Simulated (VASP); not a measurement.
# Gap of Bi2S2O, level by level

Aim: the band gap of Bi2S2O at many levels of theory on one cell, with the cost of each. The levels: LDA, PBEsol, r2SCAN, TB-mBJ, SCAN, LAK, HSE06, PBEsol + SOC and TB-mBJ + SOC. LASPH is on for some levels and off for others; the table marks which. The start is a computed cell from the Materials Project.

Main program and level: VASP 6.6.1; LDA; plane waves and PAW (Bi_d, S, O), in the first sound run; inputs show where later runs differ.

**1. The structure**

The structure is tetragonal, space group P4/nmm (No. 129). Conventional cell: a = 3.954 Å, b = 3.954 Å, c = 14.051 Å, α = 90.00°, β = 90.00°, γ = 90.00°. Nearest to Bi lie 5 S at 2.52 to 2.82 Å. Nearest to Bi lie 4 O at 2.34 Å and 4 S at 3.12 Å. Nearest to S lie 4 Bi at 2.82 Å. Nearest to S lie 5 Bi at 2.52 to 3.12 Å. Nearest to O lie 4 Bi at 2.34 Å. Farther neighbours and most contacts between anions are not listed.

As a file:

```cif
data_structure
_symmetry_space_group_name_H-M 'P 1'
_symmetry_Int_Tables_number 1
_cell_length_a 3.9541
_cell_length_b 3.9541
_cell_length_c 14.0506
_cell_angle_alpha 90.000
_cell_angle_beta 90.000
_cell_angle_gamma 90.000
_cell_volume 219.68
loop_
_atom_site_label
_atom_site_type_symbol
_atom_site_fract_x
_atom_site_fract_y
_atom_site_fract_z
_atom_site_occupancy
Bi1 Bi 0.00000 0.50000 0.86650 1
Bi2 Bi 0.50000 0.00000 0.13350 1
Bi3 Bi 0.50000 0.00000 0.58909 1
Bi4 Bi 0.00000 0.50000 0.41091 1
S5 S 0.50000 0.00000 0.89431 1
S6 S 0.00000 0.50000 0.10569 1
S7 S 0.00000 0.50000 0.68749 1
S8 S 0.50000 0.00000 0.31251 1
O9 O 0.00000 0.00000 0.50000 1
O10 O 0.50000 0.50000 0.50000 1
```

**2. Bands with LDA, k 4×4×1**

The mesh alone shows little of the dispersion and can miss band extrema, so KPOINTS_OPT adds a path through the symmetry points after the self-consistent cycle. LDA, the lowest rung, knows the local density alone.

The input, INCAR:

```
SYSTEM = Bi2S2O
PREC = Accurate
ENCUT = 520
EDIFF = 1E-06
NELM = 100
ISMEAR = 0
SIGMA = 0.02
LREAL = .FALSE.
ALGO = Normal
GGA = CA
NBANDS = 73
LORBIT = 11
LWAVE = .FALSE.
LCHARG = .FALSE.
KPAR = 2
NCORE = 4
```

The input, POSCAR:

```
Bi2S2O
1.0
    3.9541013900      0.0000000000      0.0000000000
    0.0000000000      3.9541013900      0.0000000000
    0.0000000000      0.0000000000     14.0505795800
Bi S O
4 4 2
Direct
    0.0000000000      0.5000000000      0.8664958300
    0.5000000000      0.0000000000      0.1335041700
    0.5000000000      0.0000000000      0.5890931400
    0.0000000000      0.5000000000      0.4109068600
    0.5000000000      0.0000000000      0.8943134100
    0.0000000000      0.5000000000      0.1056865900
    0.0000000000      0.5000000000      0.6874875200
    0.5000000000      0.0000000000      0.3125124800
    0.0000000000      0.0000000000      0.5000000000
    0.5000000000      0.5000000000      0.5000000000
```

The input, KPOINTS:

```
Automatic mesh
0
Gamma
4 4 1
0 0 0
```

The input, KPOINTS_OPT:

```
Line mode
12
Line-mode
Reciprocal
  0.00000000   0.00000000   0.00000000 GAMMA
  0.00000000   0.50000000   0.00000000 X

  0.00000000   0.50000000   0.00000000 X
  0.50000000   0.50000000   0.00000000 M

  0.50000000   0.50000000   0.00000000 M
  0.00000000   0.00000000   0.00000000 GAMMA

  0.00000000   0.00000000   0.00000000 GAMMA
  0.00000000   0.00000000   0.50000000 Z

  0.00000000   0.00000000   0.50000000 Z
  0.00000000   0.50000000   0.50000000 R

  0.00000000   0.50000000   0.50000000 R
  0.50000000   0.50000000   0.50000000 A

  0.50000000   0.50000000   0.50000000 A
  0.00000000   0.00000000   0.50000000 Z

  0.00000000   0.50000000   0.00000000 X
  0.00000000   0.50000000   0.50000000 R

  0.50000000   0.50000000   0.00000000 M
  0.50000000   0.50000000   0.50000000 A
```

PAW data sets: Bi_d, S and O (PBE family, release 64).

The run is started by

```console
mpirun -np 8 vasp_std
```

The log of the run:

```text
[banner, memory and clock lines left out]
running    8 mpi-ranks, on    1 nodes
 distrk:  each k-point on    4 cores,    2 groups
 distr:  one band on    4 cores,    1 groups

 POSCAR found type information on POSCAR BiS O
 POSCAR found :  3 types and      10 ions
|                                                                             |
|               ----> ADVICE to this user running VASP <----                  |
|                                                                             |
|     You enforced a specific xc type in the INCAR file but a different       |
|     [... a line on the potential file left out ...]
|     I HOPE YOU KNOW WHAT YOU ARE DOING!                                     |
|                                                                             |

 LDA part: xc-table for (Slater(with rela. corr.)+CA(PZ))
 , standard interpolation
 POSCAR, INCAR and KPOINTS ok, starting setup
 FFT: planning ... GRIDC
 FFT: planning ... GRID_SOFT
 FFT: planning ... GRID
 WAVECAR not read
 entering main loop
       N       E                     dE             d eps       ncg     rms          rms(c)
DAV:   1     0.114418885593E+04    0.11442E+04   -0.44110E+04   876   0.149E+03
DAV:   2     0.140407626745E+03   -0.10038E+04   -0.93928E+03   876   0.420E+02
DAV:   3    -0.468945686305E+02   -0.18730E+03   -0.17456E+03  1031   0.185E+02
DAV:   4    -0.606297567586E+02   -0.13735E+02   -0.13501E+02  1056   0.498E+01
DAV:   5    -0.611412653473E+02   -0.51151E+00   -0.51097E+00  1096   0.982E+00    0.138E+01
DAV:   6    -0.557912124900E+02    0.53501E+01   -0.12846E+01  1255   0.260E+01    0.738E+00
DAV:   7    -0.556119683609E+02    0.17924E+00   -0.31280E+00  1048   0.657E+00    0.460E+00
DAV:   8    -0.555776470265E+02    0.34321E-01   -0.75093E-01  1048   0.272E+00    0.142E+00
DAV:   9    -0.555706911521E+02    0.69559E-02   -0.42380E-02  1216   0.991E-01    0.283E-01
DAV:  10    -0.555703170131E+02    0.37414E-03   -0.97773E-03  1104   0.520E-01    0.118E-01
DAV:  11    -0.555702741598E+02    0.42853E-04   -0.83341E-04  1192   0.118E-01    0.579E-02
DAV:  12    -0.555702796029E+02   -0.54431E-05   -0.16938E-04  1080   0.500E-02    0.194E-02
DAV:  13    -0.555702784947E+02    0.11082E-05   -0.16357E-05   936   0.154E-02    0.851E-03
DAV:  14    -0.555702785217E+02   -0.27047E-07   -0.30108E-06   904   0.601E-03
   1 F= -.55570279E+02 E0= -.55570279E+02  d E =-.254295E-20
 Start KPOINTS_OPT (optional k-point list driver)
k-point batch [1-6\108]
       N       E                     dE             ncg
DAV:   1     0.297914885070E+04    0.94233E+03      876
DAV:   2    -0.303073699667E+04   -0.60099E+04      876
DAV:   3    -0.414138234485E+04   -0.11106E+04     1007
DAV:   4    -0.422190118186E+04   -0.80519E+02     1064
DAV:   5    -0.422502868527E+04   -0.31275E+01     1096
DAV:   6    -0.422515856132E+04   -0.12988E+00     1280
DAV:   7    -0.422516078191E+04   -0.22206E-02     1192
DAV:   8    -0.422516083857E+04   -0.56667E-04     1280
DAV:   9    -0.422516083958E+04   -0.10025E-05      888
DAV:  10    -0.422516083966E+04   -0.87411E-07      600
[...]
k-point batch [103-108\108]
       N       E                     dE             ncg
DAV:   1     0.264667213669E+04   -0.17613E+05      876
DAV:   2    -0.331086280557E+04   -0.59575E+04      900
DAV:   3    -0.433022191826E+04   -0.10194E+04     1054
DAV:   4    -0.439203499962E+04   -0.61813E+02     1048
DAV:   5    -0.439448045355E+04   -0.24455E+01     1216
DAV:   6    -0.439454470410E+04   -0.64251E-01     1192
DAV:   7    -0.439454669088E+04   -0.19868E-02     1288
DAV:   8    -0.439454672758E+04   -0.36701E-04     1232
DAV:   9    -0.439454672837E+04   -0.78751E-06      808
```

It took 70 s on 8 MPI ranks of Intel Xeon 6975P-C (Granite Rapids), shared host; peak memory 1.6 GiB; 8.3 min of CPU time.

The logs omit lines about the potential files and the build; timing stands in the text.

OUTCAR, selected parts (step 2):

```text
ion  position               nearest neighbor table
   1  0.000  0.500  0.866-   7 2.52   5 2.82   5 2.82   5 2.82   5 2.82
   2  0.500  0.000  0.134-   8 2.52   6 2.82   6 2.82   6 2.82   6 2.82
   3  0.500  0.000  0.589-   9 2.34  10 2.34  10 2.34   9 2.34   7 3.12   7 3.12   7 3.12   7 3.12
                             4 3.75   4 3.75   4 3.75   4 3.75
   4  0.000  0.500  0.411-   9 2.34  10 2.34   9 2.34  10 2.34   8 3.12   8 3.12   8 3.12   8 3.12
                             3 3.75   3 3.75   3 3.75   3 3.75
   5  0.500  0.000  0.894-   1 2.82   1 2.82   1 2.82   1 2.82
   6  0.000  0.500  0.106-   2 2.82   2 2.82   2 2.82   2 2.82
   7  0.000  0.500  0.687-   1 2.52   3 3.12   3 3.12   3 3.12   3 3.12
   8  0.500  0.000  0.313-   2 2.52   4 3.12   4 3.12   4 3.12   4 3.12
   9  0.000  0.000  0.500-   3 2.34   4 2.34   4 2.34   3 2.34
  10  0.500  0.500  0.500-   3 2.34   4 2.34   3 2.34   4 2.34

  LATTYP: Found a simple tetragonal cell.
 ALAT       =     3.9541013900
 C/A-ratio  =     3.5534191449

 Subroutine GETGRP returns: Found 16 space group operations
 (whereof  8 operations were pure point group operations)

The static configuration has the point symmetry D_2d.
 The point group associated with its full space group is D_4h.

 Found      6 irreducible k-points:

   k-points           NKPTS =      6   k-points in BZ     NKDIM =      6   number of bands    NBANDS=     73

   dimension x,y,z NGX =    30 NGY =   30 NGZ =  108
   dimension x,y,z NGXF=    60 NGYF=   60 NGZF=  216

   ENCUT  =  520.0 eV  38.22 Ry    6.18 a.u.   7.35  7.35 26.12*2*pi/ulx,y,z

   NELECT =      96.0000    total number of electrons

 k-points in reciprocal lattice and weights: Automatic mesh
   0.00000000  0.00000000  0.00000000       0.062
   0.25000000  0.00000000  0.00000000       0.250
   0.50000000  0.00000000  0.00000000       0.125
   0.25000000  0.25000000  0.00000000       0.250
   0.50000000  0.25000000  0.00000000       0.250
   0.50000000  0.50000000  0.00000000       0.062

 average (electrostatic) potential at core
       1-105.1363       2-105.1363       3-104.8984       4-104.8984       5 -85.2750
       6 -85.2750       7 -84.7488       8 -84.7488       9 -68.9727      10 -68.9727

 E-fermi :   5.5929

 k-point     1 :       0.0000    0.0000    0.0000
  band No.  band energies     occupation
    ...
     44       4.3088      2.00000
     45       4.4706      2.00000
     46       4.5357      2.00000
     47       4.6748      2.00000
     48       4.6748      2.00000
     49       6.7493      0.00000
     50       7.4686      0.00000
     51       9.2427      0.00000
     52       9.3917      0.00000
     53       9.3917      0.00000
    ...

 k-point     2 :       0.2500    0.0000    0.0000
  band No.  band energies     occupation
    ...
     44       4.4618      2.00000
     45       4.5314      2.00000
     46       4.6405      2.00000
     47       4.7829      2.00000
     48       4.7896      2.00000
     49       7.9475      0.00000
     50       8.1285      0.00000
     51       8.2284      0.00000
     52       8.3791      0.00000
     53       8.4346      0.00000
    ...

 k-point     3 :       0.5000    0.0000    0.0000
  band No.  band energies     occupation
    ...
     44       4.6611      2.00000
     45       4.9524      2.00000
     46       4.9524      2.00000
     47       5.4640      2.00000
     48       5.4640      2.00000
     49       6.3663      0.00000
     50       6.3663      0.00000
     51       6.9170      0.00000
     52       6.9170      0.00000
     53       8.1644      0.00000
    ...

  Total       -4.4640805     -4.4640805     -3.7948264      0.0000000      0.0000000      0.0000000
  in kB      -32.5576284    -32.5576284    -27.6765950      0.0000000      0.0000000      0.0000000
  external PRESSURE =     -30.9306173 kB  Pullay stress =       0.0000000 kB

  energy-cutoff  :      520.00
  volume of cell :      219.68
      direct lattice vectors                 reciprocal lattice vectors
     3.954101390  0.000000000  0.000000000     0.252901962  0.000000000  0.000000000
     0.000000000  3.954101390  0.000000000     0.000000000  0.252901962  0.000000000
     0.000000000  0.000000000 14.050579580     0.000000000  0.000000000  0.071171441

 POSITION                                       TOTAL-FORCE (eV/Angst)
 -----------------------------------------------------------------------------------
      0.00000      1.97705     12.17477         0.000000     -0.000000      0.030736
      1.97705      0.00000      1.87581        -0.000000     -0.000000     -0.030736
      1.97705      0.00000      8.27710         0.000000     -0.000000      0.022281
      0.00000      1.97705      5.77348         0.000000     -0.000000     -0.022281
      1.97705      0.00000     12.56562         0.000000     -0.000000      0.087701
      0.00000      1.97705      1.48496         0.000000     -0.000000     -0.087701
      0.00000      1.97705      9.65960         0.000000      0.000000     -0.175276
      1.97705      0.00000      4.39098        -0.000000     -0.000000      0.175276
      0.00000      0.00000      7.02529         0.000000     -0.000000      0.000000
      1.97705      1.97705      7.02529         0.000000      0.000000      0.000000
 -----------------------------------------------------------------------------------
    total drift:                                0.000000      0.000000      0.000000

  FREE ENERGIE OF THE ION-ELECTRON SYSTEM (eV)
  ---------------------------------------------------
  free  energy   TOTEN  =       -55.5702785217 eV

  energy  without entropy=      -55.5702785217  energy(sigma->0) =      -55.57027852

 total charge
# of ion       s       p       d       tot
------------------------------------------
    1        1.610   1.070   9.983  12.663
    2        1.610   1.070   9.983  12.663
    3        1.633   0.870  10.015  12.518
    4        1.633   0.870  10.015  12.518
    5        1.348   2.298   0.000   3.646
    6        1.348   2.298   0.000   3.646
    7        1.341   2.318   0.000   3.659
    8        1.341   2.318   0.000   3.659
    9        1.565   3.373   0.000   4.939
   10        1.565   3.373   0.000   4.939
--------------------------------------------------
tot         14.995  19.860  39.997  74.851

[... 3 further parts left out ...]
```

Spin-orbit coupling is off here; with elements this heavy it splits and shifts levels by tenths of an eV or more. The PAW data sets were made with PBE, though LDA sets exist; this is a small mismatch. At this level the cell is under a tension of 3.1 GPa, so at these settings it is away from equilibrium.

This step gave:

- SCF cycles: 14
- electrons: 96
- bands: 73
- irreducible k-points: 6
- symmetry operations: 16
- free energy (TOTEN): -55.5703 eV
- Fermi energy: 5.593 eV
- pressure: -3.093 GPa
- metallic: no
- least gap on mesh and path: 0.8690 eV
- least direct gap on mesh and path: 0.8690 eV
- valence top at k: 0, 0.4545, 0
- conduction bottom at k: 0, 0.4545, 0
- least direct gap at k: 0, 0.4545, 0

The electronic bands at the labelled points (eV, zero at the valence-band top; v1 is the highest filled band, c1 the lowest empty one):

| point | v4 | v3 | v2 | v1 | c1 | c2 | c3 | c4 |
| --- | --- | --- | --- | --- | --- | --- | --- | --- |
| Γ | -1.01 | -0.95 | -0.81 | -0.81 | 1.27 | 1.99 | 3.76 | 3.91 |
| 0.45 of the way | -0.98 | -0.90 | -0.72 | -0.71 | 2.64 | 2.64 | 2.75 | 2.94 |
| X | -0.53 | -0.53 | -0.02 | -0.02 | 0.89 | 0.89 | 1.44 | 1.44 |
| 0.45 of the way | -1.18 | -1.18 | -0.79 | -0.79 | 2.49 | 2.49 | 3.29 | 3.29 |
| M | -1.52 | -1.52 | -1.19 | -1.19 | 2.77 | 2.77 | 3.85 | 3.85 |
| 0.45 of the way | -1.23 | -1.13 | -0.54 | -0.50 | 1.94 | 2.13 | 2.33 | 3.33 |
| Γ | -1.01 | -0.95 | -0.81 | -0.81 | 1.27 | 1.99 | 3.76 | 3.91 |
| 0.45 of the way | -1.12 | -0.89 | -0.80 | -0.80 | 1.31 | 2.05 | 3.72 | 3.94 |
| Z | -1.15 | -0.91 | -0.79 | -0.79 | 1.38 | 2.10 | 3.70 | 3.99 |
| 0.45 of the way | -1.00 | -0.75 | -0.70 | -0.62 | 2.50 | 2.70 | 2.93 | 3.08 |
| R | -0.56 | -0.56 | -0.02 | -0.02 | 0.89 | 0.89 | 1.43 | 1.43 |
| 0.55 of the way | -1.27 | -1.27 | -1.22 | -1.22 | 2.94 | 2.94 | 3.13 | 3.13 |
| A | -1.57 | -1.57 | -1.06 | -1.06 | 2.95 | 2.95 | 3.60 | 3.60 |
| 0.55 of the way | -0.80 | -0.80 | -0.49 | -0.26 | 1.48 | 1.58 | 2.21 | 3.53 |
| Z | -1.15 | -0.91 | -0.79 | -0.79 | 1.38 | 2.10 | 3.70 | 3.99 |
| jump to X | -0.53 | -0.53 | -0.02 | -0.02 | 0.89 | 0.89 | 1.44 | 1.44 |
| 0.45 of the way | -0.54 | -0.54 | -0.02 | -0.02 | 0.89 | 0.89 | 1.44 | 1.44 |
| R | -0.56 | -0.56 | -0.02 | -0.02 | 0.89 | 0.89 | 1.43 | 1.43 |
| jump to M | -1.52 | -1.52 | -1.19 | -1.19 | 2.77 | 2.77 | 3.85 | 3.85 |
| 0.45 of the way | -1.54 | -1.54 | -1.13 | -1.13 | 2.84 | 2.84 | 3.72 | 3.72 |
| A | -1.57 | -1.57 | -1.06 | -1.06 | 2.95 | 2.95 | 3.60 | 3.60 |

Of the projections kept (Bi, S, O), the largest for each band there; the rest of the weight can lie on other orbitals:

| point | v4 | v3 | v2 | v1 | c1 | c2 | c3 | c4 |
| --- | --- | --- | --- | --- | --- | --- | --- | --- |
| Γ | S 0.91 | S 0.81 | S 0.85 | S 0.85 | Bi 0.80 | Bi 0.76 | Bi 0.60 | Bi 0.74 |
| X | S 0.56 | S 0.56 | S 0.64 | S 0.64 | Bi 0.61 | Bi 0.61 | Bi 0.86 | Bi 0.86 |
| M | S 0.60 | S 0.60 | S 0.90 | S 0.90 | Bi 0.69 | Bi 0.69 | Bi 0.59 | Bi 0.59 |
| Γ | S 0.91 | S 0.81 | S 0.85 | S 0.85 | Bi 0.80 | Bi 0.76 | Bi 0.60 | Bi 0.74 |
| Z | S 0.63 | S 0.93 | S 0.86 | S 0.86 | Bi 0.79 | Bi 0.75 | Bi 0.57 | Bi 0.75 |
| R | S 0.53 | S 0.53 | S 0.65 | S 0.65 | Bi 0.61 | Bi 0.61 | Bi 0.86 | Bi 0.86 |

Force by atom:

| atom | x (eV/Å) | y (eV/Å) | z (eV/Å) | size |
| --- | --- | --- | --- | --- |
| Bi1 | 0.000 | 0.000 | 0.031 | 0.031 |
| Bi2 | 0.000 | 0.000 | -0.031 | 0.031 |
| Bi3 | 0.000 | 0.000 | 0.022 | 0.022 |
| Bi4 | 0.000 | 0.000 | -0.022 | 0.022 |
| S5 | 0.000 | 0.000 | 0.088 | 0.088 |
| S6 | 0.000 | 0.000 | -0.088 | 0.088 |
| S7 | 0.000 | 0.000 | -0.175 | 0.175 |
| S8 | 0.000 | 0.000 | 0.175 | 0.175 |
| O9 | 0.000 | 0.000 | 0.000 | 0.000 |
| O10 | 0.000 | 0.000 | 0.000 | 0.000 |

The gap is 0.87 eV, direct.

(Continued in part 2 of 6.)

[Lines on the potential files, build, host, timing and source positions are cut from VASP's logs without a mark.]

[Logs are printed without paths, hosts, clocks, repeated set-up lines and the standing remarks that a program may print on its own settings, such as how far it seeks lower states.]

[Hosts, paths, dates, database ids (printed as entryN), source tags and the programs' standing remarks are cut or masked in the printed files.]

[A measured line is paired with the nearest computed mode of its activity, which favours agreement.]

[In band tables of VASP the shares of atoms and orbitals are scaled to a sum of 1 inside the atoms' spheres.]
